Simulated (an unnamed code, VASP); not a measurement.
# Cross-check of Mg23H48 (V_Mg hop (3.0 A)) between VASP and the unnamed code

One calculation is typed for both programs; each brings its own data sets. How far apart do they land? The unnamed-code run is a path of several images between two structures; VASP solves one of them, and the two are compared there.

Method: plane waves, with VASP 6.6.1 beside it; PBEsol, in the unnamed code.

## 1. Set-up

The cell holds 71 atoms: 23 Mg and 48 H. Its edges and angles: a = 8.954 Å, b = 8.954 Å, c = 9.023 Å, α = 90.0°, β = 90.0°, γ = 90.0°. It derives from MgH2 (MgH2 (P4_2/mnm)). Nearest the centre at fractional (0.500, 0.500, 0.500): H41 at 1.34 Å, H55 at 1.34 Å, Mg22 at 1.42 Å, H32 at 2.46 Å, H70 at 2.46 Å, H28 at 2.48 Å, H66 at 2.49 Å, Mg3 at 3.07 Å. The cell carries charge −2.

## 2. The unnamed code: path of images, PBEsol

The unnamed code runs on its default PAW (the set named soft_2) files.

A single point takes one fixed geometry, so differences don't come from the geometry; what else differs is listed under the comparison.

The input, input.yaml:

```yaml
crystal:
  lattice:
    - [8.95437031, 0.0, 0.0]
    - [0.0, 8.95437031, 0.0]
    - [0.0, 0.0, 9.0232221]
  atoms:
    - { symbol: Mg, position: [0.2494049, 0.24898963, 0.166886] }
    - { symbol: Mg, position: [0.00039145, -6.6e-07, -0.00066204] }
    - { symbol: H, position: [0.34634245, 0.34576745, 0.00418499] }
    - { symbol: H, position: [0.40448313, 0.09909809, 0.1668035] }
    - { symbol: H, position: [0.15318031, 0.15290778, -0.00243582] }
    - { symbol: H, position: [0.09962604, 0.40414575, 0.16680247] }
    - { symbol: Mg, position: [0.25818871, 0.25774881, 0.50441441] }
    - { symbol: Mg, position: [0.00052824, 0.00012853, 0.33436816] }
    - { symbol: H, position: [0.34634262, 0.34584937, 0.32970426] }
    - { symbol: H, position: [0.40405312, 0.09763846, 0.49870934] }
    - { symbol: H, position: [0.15330022, 0.15295082, 0.33589793] }
    - { symbol: H, position: [0.09807986, 0.40366066, 0.49878082] }
    - { symbol: Mg, position: [0.25776918, 0.25735964, 0.82938335] }
    - { symbol: Mg, position: [0.0004864, 2.485e-05, 0.66683856] }
    - { symbol: H, position: [0.34713528, 0.3464566, 0.66720791] }
    - { symbol: H, position: [0.40379396, 0.09736453, 0.8349438] }
    - { symbol: H, position: [0.15060436, 0.150138, 0.6663803] }
    - { symbol: H, position: [0.09790605, 0.40351253, 0.83488045] }
    - { symbol: Mg, position: [0.25161408, 0.74890138, 0.16684563] }
    - { symbol: Mg, position: [0.00046164, 0.50003943, 0.00036708] }
    - { symbol: H, position: [0.34124996, 0.85667601, 0.00335565] }
    - { symbol: H, position: [0.40292321, 0.59748516, 0.1668354] }
    - { symbol: H, position: [0.14378313, 0.65924043, 0.00315091] }
    - { symbol: H, position: [0.09710099, 0.9034425, 0.16684482] }
    - { symbol: Mg, position: [0.25321238, 0.74725148, 0.49956155] }
    - { symbol: Mg, position: [0.00048175, 0.50004527, 0.33333083] }
    - { symbol: H, position: [0.34131904, 0.85667294, 0.33054225] }
    - { symbol: H, position: [0.39537881, 0.60490718, 0.48291159] }
    - { symbol: H, position: [0.14370213, 0.65938798, 0.33032398] }
    - { symbol: H, position: [0.09888281, 0.90148612, 0.49943266] }
    - { symbol: Mg, position: [0.2532316, 0.74729166, 0.83412814] }
    - { symbol: Mg, position: [0.00041193, 0.50010507, 0.66683148] }
    - { symbol: H, position: [0.34344046, 0.85396629, 0.66682901] }
    - { symbol: H, position: [0.39550272, 0.6050478, 0.85075276] }
    - { symbol: H, position: [0.14649826, 0.65712595, 0.66686689] }
    - { symbol: H, position: [0.09906003, 0.9016806, 0.83425015] }
    - { symbol: Mg, position: [0.74930267, 0.25122647, 0.16683512] }
    - { symbol: Mg, position: [0.50047401, 2.026e-05, 0.00035507] }
    - { symbol: H, position: [0.85720882, 0.34075756, 0.0033431] }
    - { symbol: H, position: [0.90381446, 0.09666765, 0.16683468] }
    - { symbol: H, position: [0.65957965, 0.1434847, 0.00310888] }
    - { symbol: H, position: [0.59799508, 0.40265645, 0.1668209] }
    - { symbol: Mg, position: [0.74769954, 0.25278297, 0.49954774] }
    - { symbol: Mg, position: [0.50048951, 4.101e-05, 0.33330634] }
    - { symbol: H, position: [0.85719735, 0.34080666, 0.3305185] }
    - { symbol: H, position: [0.90187865, 0.09841326, 0.49945457] }
    - { symbol: H, position: [0.65975286, 0.14333875, 0.33031946] }
    - { symbol: H, position: [0.60541939, 0.39499058, 0.48283925] }
    - { symbol: Mg, position: [0.74773946, 0.25285395, 0.83410535] }
    - { symbol: Mg, position: [0.50043063, 8.934e-05, 0.66682603] }
    - { symbol: H, position: [0.85441401, 0.3430154, 0.6668039] }
    - { symbol: H, position: [0.90205615, 0.09858968, 0.83420961] }
    - { symbol: H, position: [0.65745222, 0.14618921, 0.66684744] }
    - { symbol: H, position: [0.60577423, 0.39538093, 0.85076841] }
    - { symbol: Mg, position: [0.75155682, 0.75113903, 0.16681865] }
    - { symbol: Mg, position: [0.50042027, 0.49999915, -0.00894929] }
    - { symbol: H, position: [0.8476458, 0.8471693, -0.00223098] }
    - { symbol: H, position: [0.90130083, 0.59591757, 0.16687299] }
    - { symbol: H, position: [0.65455512, 0.65430933, 0.00403379] }
    - { symbol: H, position: [0.59648812, 0.90100358, 0.16684788] }
    - { symbol: Mg, position: [0.74309904, 0.74272804, 0.50430086] }
    - { symbol: Mg, position: [0.50053047, 0.50010567, 0.34259759] }
    - { symbol: H, position: [0.84767262, 0.84730884, 0.33612805] }
    - { symbol: H, position: [0.90303061, 0.59664884, 0.49872842] }
    - { symbol: H, position: [0.65462202, 0.6543417, 0.32952089] }
    - { symbol: H, position: [0.5970352, 0.9026512, 0.49876921] }
    - { symbol: Mg, position: [0.74278241, 0.74237343, 0.82926457] }
    - { symbol: H, position: [0.85040004, 0.84988538, 0.66721028] }
    - { symbol: H, position: [0.90287695, 0.59646205, 0.83493715] }
    - { symbol: H, position: [0.65392858, 0.65348757, 0.66651694] }
    - { symbol: H, position: [0.59696382, 0.90255118, 0.83489394] }
total_charge: -2
basis:
  ecutwfc: 420
  xc_grid: 2
hamiltonian:
  xc: pbesol
kpoints:
  mp_grid: { grid: [1, 1, 1], shift: [0.25, 0.25, 0.25] }
scf:
  occupations: { method: fixed }
  max_iter: 100
output:
  forces: true
neb:
  images: 5
  f_tol: 0.04
  climbing: true
  initial_path: idpp
  max_iterations: 45
  order_check: true
  final_atoms:
    - { symbol: Mg, position: [0.25801329, 0.25760737, 0.17256697] }
    - { symbol: Mg, position: [0.00047488, 8.241e-05, 0.00245595] }
    - { symbol: H, position: [0.34626063, 0.34583661, -0.00210731] }
    - { symbol: H, position: [0.40392297, 0.09751839, 0.16687268] }
    - { symbol: H, position: [0.1532835, 0.15287192, 0.00400718] }
    - { symbol: H, position: [0.09792672, 0.4035114, 0.16689613] }
    - { symbol: Mg, position: [0.25789879, 0.2574764, 0.49760706] }
    - { symbol: Mg, position: [0.00045189, 3.901e-05, 0.33498678] }
    - { symbol: H, position: [0.34685524, 0.34632522, 0.33529071] }
    - { symbol: H, position: [0.40386801, 0.09742796, 0.50309832] }
    - { symbol: H, position: [0.1505701, 0.15014507, 0.33464174] }
    - { symbol: H, position: [0.09786416, 0.40347976, 0.50306868] }
    - { symbol: Mg, position: [0.24937304, 0.24896108, 0.83504819] }
    - { symbol: Mg, position: [0.00042878, 4.75e-06, 0.66751746] }
    - { symbol: H, position: [0.34625798, 0.34581254, 0.67245228] }
    - { symbol: H, position: [0.40443311, 0.09909235, 0.8349513] }
    - { symbol: H, position: [0.15323753, 0.15284468, 0.66571977] }
    - { symbol: H, position: [0.09954437, 0.40406853, 0.83494222] }
    - { symbol: Mg, position: [0.25325011, 0.7472646, 0.16768833] }
    - { symbol: Mg, position: [0.00045932, 0.5000265, 0.00144809] }
    - { symbol: H, position: [0.341343, 0.8566063, -0.0013508] }
    - { symbol: H, position: [0.39562385, 0.60504553, 0.15116651] }
    - { symbol: H, position: [0.14385298, 0.65919069, -0.00155081] }
    - { symbol: H, position: [0.09887675, 0.90153473, 0.16755246] }
    - { symbol: Mg, position: [0.25320586, 0.74722418, 0.50225921] }
    - { symbol: Mg, position: [0.00041776, 0.50003343, 0.33498167] }
    - { symbol: H, position: [0.34338466, 0.85403811, 0.33502866] }
    - { symbol: H, position: [0.39532548, 0.6047554, 0.51885757] }
    - { symbol: H, position: [0.14639915, 0.65711058, 0.33492834] }
    - { symbol: H, position: [0.09898082, 0.90161892, 0.50239467] }
    - { symbol: Mg, position: [0.25163256, 0.74883234, 0.83497088] }
    - { symbol: Mg, position: [0.00044118, 0.50003941, 0.66850506] }
    - { symbol: H, position: [0.3413112, 0.85657698, 0.67150104] }
    - { symbol: H, position: [0.40298327, 0.59748467, 0.83500464] }
    - { symbol: H, position: [0.14383934, 0.65914942, 0.67130567] }
    - { symbol: H, position: [0.09713408, 0.90338051, 0.83498399] }
    - { symbol: Mg, position: [0.74769021, 0.25282538, 0.16768195] }
    - { symbol: Mg, position: [0.50043567, 2.87e-05, 0.00143932] }
    - { symbol: H, position: [0.85710169, 0.34087147, -0.00135116] }
    - { symbol: H, position: [0.90193099, 0.09845294, 0.1675691] }
    - { symbol: H, position: [0.65959978, 0.143441, -0.0015713] }
    - { symbol: H, position: [0.60557963, 0.39529439, 0.15110589] }
    - { symbol: Mg, position: [0.74766025, 0.2527727, 0.50227647] }
    - { symbol: Mg, position: [0.50044207, 5.524e-05, 0.33497301] }
    - { symbol: H, position: [0.85445951, 0.34294622, 0.33504819] }
    - { symbol: H, position: [0.90202497, 0.09854615, 0.50243074] }
    - { symbol: H, position: [0.6575225, 0.14602814, 0.33492254] }
    - { symbol: H, position: [0.60520322, 0.39489778, 0.51886465] }
    - { symbol: Mg, position: [0.74925747, 0.25123245, 0.83497632] }
    - { symbol: Mg, position: [0.50045373, 1.482e-05, 0.66850997] }
    - { symbol: H, position: [0.85704438, 0.34086753, 0.67151751] }
    - { symbol: H, position: [0.90378594, 0.09670524, 0.8349904] }
    - { symbol: H, position: [0.65957524, 0.14341276, 0.6713156] }
    - { symbol: H, position: [0.59792361, 0.40258911, 0.83499892] }
    - { symbol: Mg, position: [0.74303497, 0.74263719, 0.17235557] }
    - { symbol: Mg, position: [0.50047346, 0.50007659, 0.01084156] }
    - { symbol: H, position: [0.84767149, 0.84724726, 0.00424625] }
    - { symbol: H, position: [0.90302755, 0.59659421, 0.16687427] }
    - { symbol: H, position: [0.65463678, 0.65428096, -0.00246679] }
    - { symbol: H, position: [0.59702722, 0.90265024, 0.16687167] }
    - { symbol: Mg, position: [0.74285398, 0.74247065, 0.49740532] }
    - { symbol: Mg, position: [0.50041679, 0.49997776, 0.65915663] }
    - { symbol: H, position: [0.85030417, 0.84995718, 0.33533763] }
    - { symbol: H, position: [0.90292019, 0.59654348, 0.50308578] }
    - { symbol: H, position: [0.65410309, 0.65372089, 0.3346686] }
    - { symbol: H, position: [0.59696267, 0.90255336, 0.5030683] }
    - { symbol: Mg, position: [0.75151821, 0.75110102, 0.8349131] }
    - { symbol: H, position: [0.84764085, 0.84717967, 0.66598308] }
    - { symbol: H, position: [0.90135141, 0.59600537, 0.83500897] }
    - { symbol: H, position: [0.65461098, 0.65421957, 0.67208289] }
    - { symbol: H, position: [0.5964353, 0.90094771, 0.83500386] }
```

Run with:

```
$ dft run input.yaml --threads 4 --pin off --max-ram 7536MiB --backend cpu --events-out ev --progress --plain --runs-dir out
```

Numbers of over 12 decimals in the logs are rounded to 6 here.

Log:

```text
Warning: neb: disabling space-group detection — the band's intermediate images generally break the endpoint symmetry, so the full k-mesh is solved, and no spatial operation symmetrises the density, except that a semilocal band can use its path's symmetry ahead of convergence
Engine: dft, aarch64-unknown-linux-gnu
Pseudopotentials: kind: paw
Pseudopotential: Mg, paw, valence charge 10, recommended cutoff 420 eV (normal), Mg.paw
Pseudopotential: H, paw, valence charge 1, recommended cutoff 420 eV (normal), H.paw
Functional definition: PBEsol
  exchange = pbesol_x
  correlation = pbesol_c
parallel-image band execution: 4 concurrent image workers
NEB image 0
Crystal: 71 atoms, lattice volume = 723.489 Å³
Basis set: ecut = 420 eV, 14111 PW (Γ), exchange–correlation on 120×120×128 points (8 copies of the dense FFT grid, shifted against one another)
Bands: 211, of which v1, the nominal top of the filled ones, is band 140 counted from 1 (139 counted from 0)
Symmetry: 1 space group operations
k-points: 1
Non-local potential: Mg, projectors of the file, l = 0: 3, l = 1: 2, l = 2: 1
Non-local potential: H, projectors of the file, l = 0: 2, l = 1: 1
PAW form: soft (Blöchl's): semilocal exchange-correlation on the pseudo side does not see the compensation charge
PAW frozen core: Mg, regenerated for the run's functional, and the local potential with it (the file was generated under x = pbe(κ = 0.804, μ = 0.219515), c = pbe(β = 0.066725))
PAW one-centre angular grid: Mg, 110 points (default); XC on 64 Gauss nodes
PAW one-centre angular grid: H, 110 points (default); XC on 64 Gauss nodes
Initial density: superposition of atomic densities (neutral atoms scaled as one to the charged cell's electrons: chi_scale 0, normalization atom), corrected by the library's trained network
Initial wavefunctions: pseudopotential atomic-orbital guess
Functional: x = pbesol(κ = 0.804, μ = 0.123457), c = pbesol(β = 0.046)
SCF iter   1: F=—  HF=-44731.889643 eV  |F-HF|=—  |Δ(HF+E_count)|=         —  Δρ=1.88e-2  dr2=1.66e0  ethr=1.77e-3  ⟨swp⟩=5.0  Hψ=596  notcnv=0  defer=69
preconditioner: auto → Resta (q_TF=auto, 2.329 Å⁻¹)  ε∞=2.6  [insulator: Δε(μ)=3.575 eV  Ē_g=10.730 eV  n_scr=170 (ndim 8)  ℏωp=13.5 eV  f_vac=0.005  ε∞_Penn≈2.6]
SCF iter   2: F=—  HF=-44731.186469 eV  |F-HF|=—  |Δ(HF+E_count)|=   7.03e-1  Δρ=8.13e-3  dr2=3.93e-1  ethr=5.93e-4  ⟨swp⟩=3.0  Hψ=339  notcnv=0  defer=68
SCF iter   3: F=—  HF=-44731.032502 eV  |F-HF|=—  |Δ(HF+E_count)|=   1.54e-1  Δρ=1.30e-3  dr2=1.63e-2  ethr=1.40e-4  ⟨swp⟩=3.0  Hψ=287  notcnv=0  defer=68
SCF iter   4: F=—  HF=-44731.028934 eV  |F-HF|=—  |Δ(HF+E_count)|=   3.57e-3  Δρ=2.36e-4  dr2=2.81e-4  ethr=5.81e-6  ⟨swp⟩=3.0  Hψ=286  notcnv=0  defer=69
SCF iter   5: F=—  HF=-44731.029080 eV  |F-HF|=—  |Δ(HF+E_count)|=   1.46e-4  Δρ=2.57e-5  dr2=5.15e-6  ethr=1.00e-7  ⟨swp⟩=2.0  Hψ=192  notcnv=0  defer=68
SCF iter   6: F=—  HF=-44731.029530 eV  |F-HF|=—  |Δ(HF+E_count)|=   4.49e-4  Δρ=6.41e-6  dr2=3.19e-7  ethr=1.84e-9  ⟨swp⟩=2.0  Hψ=349  notcnv=0  defer=68
SCF iter   7: F=-44731.029530 eV  HF=-44731.029530 eV  |F-HF|=1.07e-8  |Δ(HF+E_count)|=   2.57e-7  Δρ=1.35e-6  dr2=1.27e-8  ethr=3.57e-11  ⟨swp⟩=4.0  Hψ=543  notcnv=0
SCF 1 converged in 7 iterations: F = -44731.029530 eV  dr2 = 1.27e-8
  greatest PAW one-centre occupation: 1.000 electrons in one spin orbital (limit 2), on the Mg atom at site 61 (counted from 0), in its partial waves of l = 0
NSCF: frozen V_eff on 1 k-points
NEB image 6
SCF iter   1: F=—  HF=-44731.889704 eV  |F-HF|=—  |Δ(HF+E_count)|=         —  Δρ=1.88e-2  dr2=1.66e0  ethr=1.77e-3  ⟨swp⟩=5.0  Hψ=596  notcnv=0  defer=69
preconditioner: auto → Resta (q_TF=auto, 2.329 Å⁻¹)  ε∞=2.6  [insulator: Δε(μ)=3.576 eV  Ē_g=10.729 eV  n_scr=170 (ndim 8)  ℏωp=13.5 eV  f_vac=0.005  ε∞_Penn≈2.6]
SCF iter   2: F=—  HF=-44731.186482 eV  |F-HF|=—  |Δ(HF+E_count)|=   7.03e-1  Δρ=8.13e-3  dr2=3.93e-1  ethr=5.93e-4  ⟨swp⟩=3.0  Hψ=339  notcnv=0  defer=68
SCF iter   3: F=—  HF=-44731.032480 eV  |F-HF|=—  |Δ(HF+E_count)|=   1.54e-1  Δρ=1.30e-3  dr2=1.63e-2  ethr=1.40e-4  ⟨swp⟩=3.0  Hψ=287  notcnv=0  defer=68
SCF iter   4: F=—  HF=-44731.028893 eV  |F-HF|=—  |Δ(HF+E_count)|=   3.59e-3  Δρ=2.36e-4  dr2=2.81e-4  ethr=5.81e-6  ⟨swp⟩=3.0  Hψ=286  notcnv=0  defer=69
SCF iter   5: F=—  HF=-44731.029039 eV  |F-HF|=—  |Δ(HF+E_count)|=   1.46e-4  Δρ=2.58e-5  dr2=5.19e-6  ethr=1.00e-7  ⟨swp⟩=2.0  Hψ=192  notcnv=0  defer=68
SCF iter   6: F=—  HF=-44731.029521 eV  |F-HF|=—  |Δ(HF+E_count)|=   4.83e-4  Δρ=6.41e-6  dr2=3.18e-7  ethr=1.85e-9  ⟨swp⟩=2.0  Hψ=349  notcnv=0  defer=68
SCF iter   7: F=-44731.029521 eV  HF=-44731.029521 eV  |F-HF|=1.07e-8  |Δ(HF+E_count)|=   2.61e-7  Δρ=1.35e-6  dr2=1.26e-8  ethr=3.57e-11  ⟨swp⟩=4.0  Hψ=543  notcnv=0
SCF 2 converged in 7 iterations: F = -44731.029521 eV  dr2 = 1.26e-8
NSCF: frozen V_eff on 1 k-points
[...]
this run last wrote the band of iteration 10 to <dir>
--- NEB band (7 images, 10 band iterations, 477 SCF iterations) ---
  forward barrier  = 0.735231 eV
  backward barrier = 0.735222 eV
  climbing image's point = a first-order saddle point (lowest curvatures found: -0.16 and 0.30 eV/Å²)
  energies are F+E_penalty+E_count in eV, relative to image 0
  image     s (Å)  Δ vs image 0  max|band force component| (eV/Å)
      0    0.0000      0.000000                                 —
      1    0.6619      0.168252                          9.756e-3
      2    1.3239      0.635422                          1.480e-2
  *   3    1.9859      0.735231                          1.112e-2
      4    2.6417      0.628011                          1.490e-2
      5    3.2975      0.160901                          9.697e-3
      6    3.9533      0.000009                                 —
  saddle-point geometry (image 3):
  cell:  # Å, volume = 723.4887 Å³
    - [8.95437031, 0.0, 0.0]
    - [0.0, 8.95437031, 0.0]
    - [0.0, 0.0, 9.0232221]
  atoms:
    - { symbol: Mg, position: [0.257537, 0.257108, 0.171155] }
    - { symbol: Mg, position: [0.00011552, -0.000286044, 0.000977659] }
    - { symbol: H, position: [0.346644, 0.346156, 0.00101261] }
    - { symbol: H, position: [0.404990, 0.097680, 0.166849] }
    - { symbol: H, position: [0.154817, 0.154410, 0.000757817] }
    - { symbol: H, position: [0.098155, 0.404597, 0.166855] }
    - { symbol: Mg, position: [0.264022, 0.263585, 0.500939] }
    - { symbol: Mg, position: [0.00500513, 0.00460382, 0.329172] }
    - { symbol: H, position: [0.349981, 0.349617, 0.333480] }
    - { symbol: H, position: [0.404593, 0.097108, 0.500855] }
    - { symbol: H, position: [0.153845, 0.153479, 0.337367] }
    - { symbol: H, position: [0.097589, 0.404216, 0.500855] }
    - { symbol: Mg, position: [0.257374, 0.256943, 0.830839] }
    - { symbol: Mg, position: [0.00505931, 0.00465709, 0.672607] }
    - { symbol: H, position: [0.349999, 0.349634, 0.668757] }
    - { symbol: H, position: [0.405076, 0.097738, 0.834903] }
    - { symbol: H, position: [0.153783, 0.153414, 0.663793] }
    - { symbol: H, position: [0.098214, 0.404683, 0.834889] }
    - { symbol: Mg, position: [0.254676, 0.745242, 0.166598] }
    - { symbol: Mg, position: [-0.00203358, 0.499304, 0.000882354] }
    - { symbol: H, position: [0.338229, 0.858662, 0.00096011] }
    - { symbol: H, position: [0.403569, 0.605719, 0.157934] }
    - { symbol: H, position: [0.139589, 0.659787, 0.000747242] }
    - { symbol: H, position: [0.100152, 0.903223, 0.166283] }
    - { symbol: Mg, position: [0.238186, 0.755581, 0.500928] }
    - { symbol: Mg, position: [0.00170095, 0.498280, 0.334404] }
    - { symbol: H, position: [0.340738, 0.854530, 0.337279] }
    - { symbol: H, position: [0.353587, 0.592210, 0.501092] }
    - { symbol: H, position: [0.137584, 0.663233, 0.329821] }
    - { symbol: H, position: [0.086185, 0.901013, 0.500829] }
    - { symbol: Mg, position: [0.254645, 0.745368, 0.835085] }
    - { symbol: Mg, position: [0.0017847, 0.498295, 0.667407] }
    - { symbol: H, position: [0.340539, 0.854804, 0.664602] }
    - { symbol: H, position: [0.403380, 0.605584, 0.843127] }
    - { symbol: H, position: [0.137464, 0.663506, 0.671820] }
    - { symbol: H, position: [0.100199, 0.903272, 0.835584] }
    - { symbol: Mg, position: [0.745646, 0.254283, 0.166592] }
    - { symbol: Mg, position: [0.499719, -0.0024668, 0.000884792] }
[...]
- { symbol: Mg, position: [0.755984, 0.237766, 0.500930] }
    - { symbol: Mg, position: [0.498721, 0.00127194, 0.334410] }
[...]
- { symbol: Mg, position: [0.745770, 0.254252, 0.835093] }
    - { symbol: Mg, position: [0.498733, 0.00135583, 0.667405] }
[...]
- { symbol: Mg, position: [0.739875, 0.739429, 0.169894] }
    - { symbol: Mg, position: [0.499285, 0.498896, 0.000590408] }
[...]
- { symbol: Mg, position: [0.771512, 0.771036, 0.500971] }
    - { symbol: Mg, position: [0.540300, 0.539866, 0.502053] }
    - { symbol: H, position: [0.851449, 0.851033, 0.324130] }
    - { symbol: H, position: [0.904263, 0.599943, 0.500973] }
    - { symbol: H, position: [0.655530, 0.655320, 0.357244] }
    - { symbol: H, position: [0.600317, 0.903657, 0.500977] }
    - { symbol: Mg, position: [0.740374, 0.739928, 0.832231] }
    - { symbol: H, position: [0.851601, 0.851188, 0.678018] }
    - { symbol: H, position: [0.894735, 0.591035, 0.832150] }
    - { symbol: H, position: [0.655858, 0.655640, 0.645070] }
    - { symbol: H, position: [0.591462, 0.894278, 0.832123] }
```

Wall time 6.2 min (4 threads of Arm Neoverse V2, shared host); peak memory 3.3 GiB.

The column dr2 measures how far the density is from self-consistency, as an energy; F and HF (Harris–Foulkes) agree once it is small.

(Part 1 of 3 ends here.)

[Lines on the potential files, build, host, timing and source positions are cut from VASP's logs without a mark.]

[Logs are printed without paths, hosts, clocks, repeated set-up lines and the standing remarks that a program may print on its own settings, such as how far it seeks lower states.]

[Hosts, paths, dates, database ids (printed as entryN), source tags and the programs' standing remarks are cut or masked in the printed files.]

[VASP runs that did not converge can be left out without a line of their own.]
